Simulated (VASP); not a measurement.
# MgAu in VASP: notebook

The runs below take MgAu through single point, with PBEsol.

Everything below comes from runs of VASP 6.6.1. Logs are shortened: lines on timing, memory, paths and dates and some standing lists are left out, and cuts for length are marked.

### Step 1. The cell of the first run

The typed cell holds 2 atoms: a = 3.259 Å, b = 3.259 Å, c = 3.259 Å, α = 90.00°, β = 90.00°, γ = 90.00°.

### Step 2. Single point, PBEsol

The input, INCAR:

```
SYSTEM = MgAu
  PREC = Accurate
  ENCUT = 600
  EDIFF = 1E-6
  ISMEAR = -1
  SIGMA = 0.05
  LREAL = .FALSE.
  LASPH = .TRUE.
  NELM = 120
  ALGO = Normal
  ISIF = 2
  LWAVE = .FALSE.
  LCHARG = .TRUE.
  GGA = PS
  LELF = .TRUE.
  LVHAR = .TRUE.
  NBANDS = 14
  GGA_COMPAT = .FALSE.
```

The input, KPOINTS:

```
regular mesh
0
G
  7 7 7
  0 0 0
```

The input, POSCAR:

```
MgAu
1.0
    3.2590000000      0.0000000000      0.0000000000
    0.0000000000      3.2590000000      0.0000000000
    0.0000000000      0.0000000000      3.2590000000
Mg Au
1 1
Direct
    0.5079005389      0.4818793893      0.4655654809
    0.0078324711     -0.0180611593     -0.0344943109
```

Potentials or basis: VASP PAW PBE potentials, release 64 (Mg, Au).

Run with:

```console
cat potpaw_PBE.64/Mg/POTCAR potpaw_PBE.64/Au/POTCAR > POTCAR
mpirun -np 1 vasp_std > vasp.out
```

OUTCAR:

```text
SYSTEM = MgAu
   PREC = Accurate
   ENCUT = 600
   EDIFF = 1E-6
   ISMEAR = -1
   LREAL = .FALSE.
   LASPH = .TRUE.
   NELM = 120
   ISIF = 2
   GGA = PS

 ion  position               nearest neighbor table
   1  0.508  0.482  0.466-   2 2.82   2 2.82   2 2.82   2 2.82   2 2.82   2 2.82   2 2.82   2 2.82

   2  0.008  0.982  0.966-   1 2.82   1 2.82   1 2.82   1 2.82   1 2.82   1 2.82   1 2.82   1 2.82

  LATTYP: Found a simple cubic cell.
 ALAT       =     3.2590000000

  Lattice vectors:

 A1 = (   3.2590000000,   0.0000000000,   0.0000000000)
 A2 = (   0.0000000000,   3.2590000000,   0.0000000000)
 A3 = (   0.0000000000,   0.0000000000,   3.2590000000)

Analysis of symmetry for initial positions (statically):
=====================================================================
 Subroutine PRICEL returns:
 Original cell was already a primitive cell.

 Routine SETGRP: Setting up the symmetry group for a
 simple cubic supercell.

 Subroutine GETGRP returns: Found  6 space group operations
 (whereof  1 operations were pure point group operations)
 out of a pool of 48 trial point group operations.

The static configuration has the point symmetry C_1 .
 The point group associated with its full space group is C_3v.

Analysis of symmetry for dynamics (positions and initial velocities):
=====================================================================
 Subroutine PRICEL returns:
 Original cell was already a primitive cell.

 Routine SETGRP: Setting up the symmetry group for a
 simple cubic supercell.

 Subroutine GETGRP returns: Found  6 space group operations
 (whereof  1 operations were pure point group operations)
 out of a pool of 48 trial point group operations.

The dynamic configuration has the point symmetry C_1 .
 The point group associated with its full space group is C_3v.

 Subroutine INISYM returns: Found  6 space group operations
 (whereof  1 operations are pure point group operations),
 and found     1 'primitive' translations

----------------------------------------------------------------------------------------

                                     Primitive cell

  volume of cell :      34.6141

  direct lattice vectors                    reciprocal lattice vectors
     3.259000000  0.000000000  0.000000000     0.306842590  0.000000000  0.000000000
     0.000000000  3.259000000  0.000000000     0.000000000  0.306842590  0.000000000
     0.000000000  0.000000000  3.259000000     0.000000000  0.000000000  0.306842590

  length of vectors
     3.259000000  3.259000000  3.259000000     0.306842590  0.306842590  0.306842590

  position of ions in fractional coordinates (direct lattice)
     0.507900539  0.481879389  0.465565481
     0.007832471  0.981938841  0.965505689

  ion indices of the primitive-cell ions
   primitive index   ion index
                 1           1
                 2           2

----------------------------------------------------------------------------------------

 KPOINTS: regular mesh

Automatic generation of k-mesh.
 Grid dimensions read from file:
 generate k-points for:    7    7    7

 Generating k-lattice:

  Cartesian coordinates                     Fractional coordinates (reciprocal lattice)
     0.043834656  0.000000000  0.000000000     0.142857143  0.000000000  0.000000000
     0.000000000  0.043834656  0.000000000     0.000000000  0.142857143  0.000000000
     0.000000000  0.000000000  0.043834656     0.000000000  0.000000000  0.142857143

  Length of vectors
     0.043834656  0.043834656  0.043834656

  Shift w.r.t. Gamma in fractional coordinates (k-lattice)
     0.000000000  0.000000000  0.000000000

 Subroutine IBZKPT returns following result:
 ===========================================

 Found     44 irreducible k-points:

 Following reciprocal coordinates:
            Coordinates               Weight
  0.000000  0.000000  0.000000      1.000000
  0.142857  0.000000  0.000000      6.000000
  0.285714  0.000000  0.000000      6.000000
  0.428571  0.000000  0.000000      6.000000
  0.142857  0.142857  0.000000      6.000000
  0.142857  0.000000  0.142857      6.000000
[... 16 lines left out ...]
  0.142857  0.428571  0.142857      6.000000
  0.142857 -0.428571  0.142857      6.000000
 [... further k-points ...]
   k-points           NKPTS =     44   k-points in BZ     NKDIM =     44   number of bands    NBANDS=     14
   number of dos      NEDOS =    301   number of ions     NIONS =      2
   total plane-waves  NPLWV =  21952
   dimension x,y,z NGX =    28 NGY =   28 NGZ =   28
   dimension x,y,z NGXF=    56 NGYF=   56 NGZF=   56
   ions per type =               1   1
   NGX,Y,Z   is equivalent  to a cutoff of  14.28, 14.28, 14.28 a.u.
   NGXF,Y,Z  is equivalent  to a cutoff of  28.57, 28.57, 28.57 a.u.
 SYSTEM =  MgAu
   PREC   = accura    normal or accurate (medium, high low for compatibility)
   ISTART =      0    job   : 0-new  1-cont  2-samecut
   ICHARG =      2    charge: 1-file 2-atom 10-const
   ISPIN  =      1    spin polarized calculation?
   LNONCOLLINEAR =      F non collinear calculations
   LSORBIT =      F    spin-orbit coupling
   LASPH  =      T    aspherical Exc in radial PAW
   ENCUT  =  600.0 eV  44.10 Ry    6.64 a.u.   6.51  6.51  6.51*2*pi/ulx,y,z
   NELM   =    120;   NELMIN=  2; NELMDL= -5     # of ELM steps
   EDIFF  = 0.1E-05   stopping-criterion for ELM
   LREAL  =      F    real-space projection
   EDIFFG = 0.1E-04   stopping-criterion for IOM
   NSW    =      0    number of steps for IOM
   IBRION =     -1    ionic relax: 0-MD 1-quasi-New 2-CG
   NFREE  =      0    steps in history (QN), initial steepest desc. (CG)
   ISIF   =      2    stress and relaxation
   ISYM   =      2    0-nonsym 1-usesym 2-fastsym
   POTIM  = 0.5000    time-step for ionic-motion
   TEBEG  =    0.0;   TEEND  =   0.0 temperature during run
   PSTRESS=    0.0 pullay stress
   NELECT =      13.0000    total number of electrons
   NUPDOWN=      -1.0000    fix difference up-down
   EMIN   =  10.00;   EMAX   =-10.00  energy-range for DOS
   EFERMI =   0.00;   METHOD = LEGACY
   ISMEAR =    -1;   SIGMA  =   0.05  broadening in eV -4-tet -1-fermi 0-gaus
   EFERMI_NEDOS =   21; number of points for ismear=-14 and -15
   IALGO  =     38    algorithm
   IMIX   =      4    mixing-type and parameters
     AMIX     =   0.40;   BMIX     =  1.00
     AMIX_MAG =   1.60;   BMIX_MAG =  1.00
  volume/ion in A,a.u.               =      17.31       116.79
  Fermi-wavevector in a.u.,A,eV,Ry     =   1.181150  2.232049 18.981685  1.395114
  Thomas-Fermi vector in A             =   2.317429
   LORBIT       =      0    0 simple, 1 ext, 2 COOP (PROOUT), +10 PAW based schemes
   GGA     = PS    functional components
   LHFCALC =     F    Hartree Fock is set to
   AEXX    =    0.0000 exact exchange contribution
   IVDW    =     0    specifies the selected vdW correction
   LEPSILON=     F    determine dielectric tensor
   LRPA    =     F    only Hartree local field effects (RPA)
 non-spin polarized calculation
  energy-cutoff  :      600.00
  volume of cell :       34.61
 maximum number of plane-waves:      1189
 NGX is ok and might be reduce to    28
   NGX = 13   NGY = 13   NGZ = 13

 number of electron      12.9999999 magnetization

 Free energy of the ion-electron system (eV)
  ---------------------------------------------------
  ext. energy  EPLUGINS =         0.00000000
  ---------------------------------------------------
  free energy    TOTEN  =        -6.88329670 eV

  energy without entropy =       -6.87847619  energy(sigma->0) =       -6.88088645

 E-fermi :   6.8123     XC(G=0): -11.1233

 val. band max:        6.5039899901   @ k =   0.4286   0.4286   0.4286
 cond. band min:       6.8336347139   @ k =   0.2857   0.4286   0.2857
 fundamental gap:      0.3296447238
 Fermi energy:         6.8122562927

 k-point     1 :       0.0000    0.0000    0.0000
  band No.  band energies     occupation
      1      -2.4176      2.00000
      2       0.9235      2.00000
      3       0.9235      2.00000
      4       2.6968      2.00000
      5       2.6968      2.00000
      6       2.6968      2.00000
      7      12.1514      0.00000
      8      12.1514      0.00000
      9      12.1514      0.00000
     10      15.6610      0.00000
     11      15.6610      0.00000
     12      16.9603      0.00000
     13      24.2057      0.00000
     14      24.2057      0.00000

 k-point     2 :       0.1429    0.0000    0.0000
  band No.  band energies     occupation
      1      -2.0947      2.00000
      2       0.9751      2.00000
      3       1.0768      2.00000
      4       2.5510      2.00000
      5       2.5510      2.00000
      6       2.7135      2.00000
      7      10.0041      0.00000
      8      12.5879      0.00000
      9      12.5879      0.00000
     10      15.3802      0.00000
     11      16.4034      0.00000
     12      18.9354      0.00000
     13      22.9748      0.00000
     14      22.9748      0.00000

 k-point     3 :       0.2857    0.0000    0.0000
  band No.  band energies     occupation
      1      -1.2307      2.00000
      2       1.0949      2.00000
      3       1.5058      2.00000
      4       2.2488      2.00000
      5       2.2488      2.00000
      6       2.7512      2.00000
      7       7.0565      0.01500
      8      13.7124      0.00000
      9      13.7124      0.00000
     10      14.7663      0.00000
     11      16.9959      0.00000
     12      20.7216      0.00000
     13      20.7216      0.00000
     14      21.8472      0.00000
[... 324 lines left out ...]
 k-point    23 :       0.1429    0.4286    0.1429
  band No.  band energies     occupation
      1       0.3000      2.00000
      2       1.3236      2.00000
      3       1.4643      2.00000
      4       1.7980      2.00000
      5       2.4891      2.00000
      6       3.1747      2.00000
      7       5.1583      2.00000
      8      12.9211      0.00000
      9      13.0635      0.00000
     10      14.5982      0.00000
     11      15.9816      0.00000
     12      20.3627      0.00000
     13      20.6457      0.00000
     14      21.7686      0.00000

 k-point    24 :       0.1429   -0.4286    0.1429
  band No.  band energies     occupation
      1       0.3000      2.00000
      2       1.3236      2.00000
      3       1.4643      2.00000
      4       1.7980      2.00000
      5       2.4891      2.00000
      6       3.1747      2.00000
      7       5.1583      2.00000
      8      12.9211      0.00000
      9      13.0635      0.00000
     10      14.5982      0.00000
     11      15.9816      0.00000
     12      20.3627      0.00000
     13      20.6457      0.00000
     14      21.7686      0.00000

 [... further k-points ...]
[... 5 lines left out ...]
  --------------------------------------------------------------------------------------
  -------------------------------------------------------------------------------------
  Total       -0.1637321     -0.1637321     -0.1637321     -0.0000006     -0.0000006      0.0000006
  in kB       -7.5786406     -7.5786406     -7.5786406     -0.0000294     -0.0000294      0.0000294
  external PRESSURE =      -7.5786406 kB  Pullay stress =       0.0000000 kB

 VOLUME and BASIS-vectors are now :
 -----------------------------------------------------------------------------
  energy-cutoff  :      600.00
  volume of cell :       34.61
      direct lattice vectors                 reciprocal lattice vectors
     3.259000000  0.000000000  0.000000000     0.306842590  0.000000000  0.000000000
     0.000000000  3.259000000  0.000000000     0.000000000  0.306842590  0.000000000
     0.000000000  0.000000000  3.259000000     0.000000000  0.000000000  0.306842590

 POSITION                                       TOTAL-FORCE (eV/Angst)
 -----------------------------------------------------------------------------------
      1.65525      1.57044      1.51728        -0.000682      0.000682     -0.000682
      0.02553      3.20014      3.14658         0.000682     -0.000682      0.000682
 -----------------------------------------------------------------------------------
    total drift:                                0.007604      0.004000     -0.003542

  FREE ENERGIE OF THE ION-ELECTRON SYSTEM (eV)
  ---------------------------------------------------
  free  energy   TOTEN  =        -6.8832967032 eV

  energy  without entropy=       -6.8784761927  energy(sigma->0) =       -6.88088645
```

It took 15 s on 1 thread of Intel Xeon (Emerald Rapids), shared host; peak memory 0.18 GiB.

What came out:

```yaml
Free_energy: -6.8833 eV
Pressure: -0.8 GPa
Band_gap_on_the_k_mesh: zero (an odd number of electrons rules out a gap without spin polarisation)
```

Levels at points of the mesh, in eV from the Fermi level:
| k point | band 4 | band 5 | band 6 | band 7 | band 8 | band 9 |
| --- | --- | --- | --- | --- | --- | --- |
| (0.00, 0.00, 0.00) | -4.12 | -4.12 | -4.12 | 5.34 | 5.34 | 5.34 |

Caveat: the PAW data sets were made with another functional, which shifts forces and pressure a little; spin-orbit coupling is left out, which moves the levels of the heavy elements.

### Step 3. Single point, PBEsol

The input, INCAR:

```
SYSTEM = MgAu
ALGO     = Normal         ! electronic algorithm
EDIFF    = 1E-6           ! SCF threshold, eV
ENCUT    = 600            ! plane-wave cutoff, eV
GGA      = PS             ! functional
GGA_COMPAT= .False.      
ISIF     = 2              ! what is computed and relaxed
ISMEAR   = -1             ! smearing method
ISYM     = 0            
LASPH    = .True.         ! aspherical terms in the spheres
LCHARG   = .False.        ! write CHGCAR
LREAL    = .False.        ! projectors in reciprocal space
LWAVE    = .False.        ! write WAVECAR
NBANDS   = 14             ! bands
NELM     = 120            ! most SCF steps
PREC     = Accurate       ! precision mode
SIGMA    = 0.05           ! smearing width, eV
```

The input, KPOINTS:

```
k-points
0
Gamma
  7 7 7
  0 0 0
```

The input, POSCAR:

```
MgAu
1.0
    3.2590000000      0.0000000000      0.0000000000
    0.0000000000      3.2590000000      0.0000000000
    0.0000000000      0.0000000000      3.2590000000
Mg Au
1 1
Direct
    0.5079009676      0.4818796264      0.4655652766
    0.0078320424     -0.0180613964     -0.0344941066
```

Potentials or basis: VASP PAW PBE potentials, release 64 (Mg, Au).

Run with:

```console
cat potpaw_PBE.64/Mg/POTCAR potpaw_PBE.64/Au/POTCAR > POTCAR
mpirun -np 1 vasp_std > vasp.out
```

OUTCAR:

```text
SYSTEM = MgAu
   EDIFF = 1E-6
   ENCUT = 600
   GGA = PS
   ISIF = 2
   ISMEAR = -1
   ISYM = 0
   LASPH = .True.
   LREAL = .False.
   NELM = 120
   PREC = Accurate

 ion  position               nearest neighbor table
   1  0.508  0.482  0.466-   2 2.82   2 2.82   2 2.82   2 2.82   2 2.82   2 2.82   2 2.82   2 2.82

   2  0.008  0.982  0.966-   1 2.82   1 2.82   1 2.82   1 2.82   1 2.82   1 2.82   1 2.82   1 2.82

IMPORTANT INFORMATION: All symmetrisations will be switched off!
NOSYMM: (Re-)initialisation of all symmetry stuff for point group C_1.

[... 551 lines left out ...]
     10      15.0981      0.00000
     11      18.5898      0.00000
     12      19.2547      0.00000
     13      20.7836      0.00000
     14      22.2070      0.00000

 [... further k-points ...]
[... 5 lines left out ...]
  --------------------------------------------------------------------------------------
  -------------------------------------------------------------------------------------
  Total       -0.1637098     -0.1636665     -0.1636764     -0.0000024      0.0000003      0.0000002
  in kB       -7.5776092     -7.5756046     -7.5760606     -0.0001093      0.0000139      0.0000090
  external PRESSURE =      -7.5764248 kB  Pullay stress =       0.0000000 kB

 VOLUME and BASIS-vectors are now :
 -----------------------------------------------------------------------------
  energy-cutoff  :      600.00
  volume of cell :       34.61
      direct lattice vectors                 reciprocal lattice vectors
     3.259000000  0.000000000  0.000000000     0.306842590  0.000000000  0.000000000
     0.000000000  3.259000000  0.000000000     0.000000000  0.306842590  0.000000000
     0.000000000  0.000000000  3.259000000     0.000000000  0.000000000  0.306842590

 POSITION                                       TOTAL-FORCE (eV/Angst)
 -----------------------------------------------------------------------------------
      1.65525      1.57045      1.51728        -0.000755      0.000642     -0.000654
      0.02552      3.20014      3.14658         0.000755     -0.000642      0.000654
 -----------------------------------------------------------------------------------
    total drift:                                0.000014     -0.000005      0.000022

  FREE ENERGIE OF THE ION-ELECTRON SYSTEM (eV)
  ---------------------------------------------------
  free  energy   TOTEN  =        -6.8832966053 eV

  energy  without entropy=       -6.8784760969  energy(sigma->0) =       -6.88088635
```

OSZICAR:

```text
N       E                     dE             d eps       ncg     rms          rms(c)
DAV:   1     0.560645599219E+02    0.56065E+02   -0.61853E+03  4880   0.876E+02
DAV:   2    -0.638559463657E+01   -0.62450E+02   -0.57791E+02  5746   0.176E+02
DAV:   3    -0.752778393694E+01   -0.11422E+01   -0.11400E+01  6124   0.228E+01
DAV:   4    -0.753214478385E+01   -0.43608E-02   -0.43607E-02  5722   0.168E+00
DAV:   5    -0.753218520107E+01   -0.40417E-04   -0.40417E-04  6190   0.168E-01    0.583E+00
DAV:   6    -0.692207868915E+01    0.61011E+00   -0.25869E+00  5680   0.125E+01    0.274E+00
DAV:   7    -0.689753629424E+01    0.24542E-01   -0.25388E-02  5332   0.146E+00    0.152E+00
DAV:   8    -0.688332175156E+01    0.14215E-01   -0.58388E-03  5782   0.501E-01    0.929E-02
DAV:   9    -0.688329737579E+01    0.24376E-04   -0.17653E-04  5806   0.877E-02    0.403E-02
DAV:  10    -0.688329660528E+01    0.77051E-06   -0.53717E-06  5854   0.209E-02
   1 F= -.68832966E+01 E0= -.68808864E+01  d E =-.482051E-02
```

It took 51 s on 1 thread of Intel Xeon (Emerald Rapids), shared host; peak memory 0.25 GiB.

Results:

* Free energy: -6.8833 eV
* Pressure: -0.8 GPa
* Band gap on the k mesh: zero (an odd number of electrons rules out a gap without spin polarisation)

Levels at points of the mesh, in eV from the Fermi level:
| k point | band 4 | band 5 | band 6 | band 7 | band 8 | band 9 |
| --- | --- | --- | --- | --- | --- | --- |
| (0.00, 0.00, 0.00) | -4.12 | -4.12 | -4.12 | 5.34 | 5.34 | 5.34 |

Caveat: the PAW data sets were made with another functional, which shifts forces and pressure a little; spin-orbit coupling is left out, which moves the levels of the heavy elements.

The gap in the log of VASP goes by the Fermi energy; the results here count the filled bands.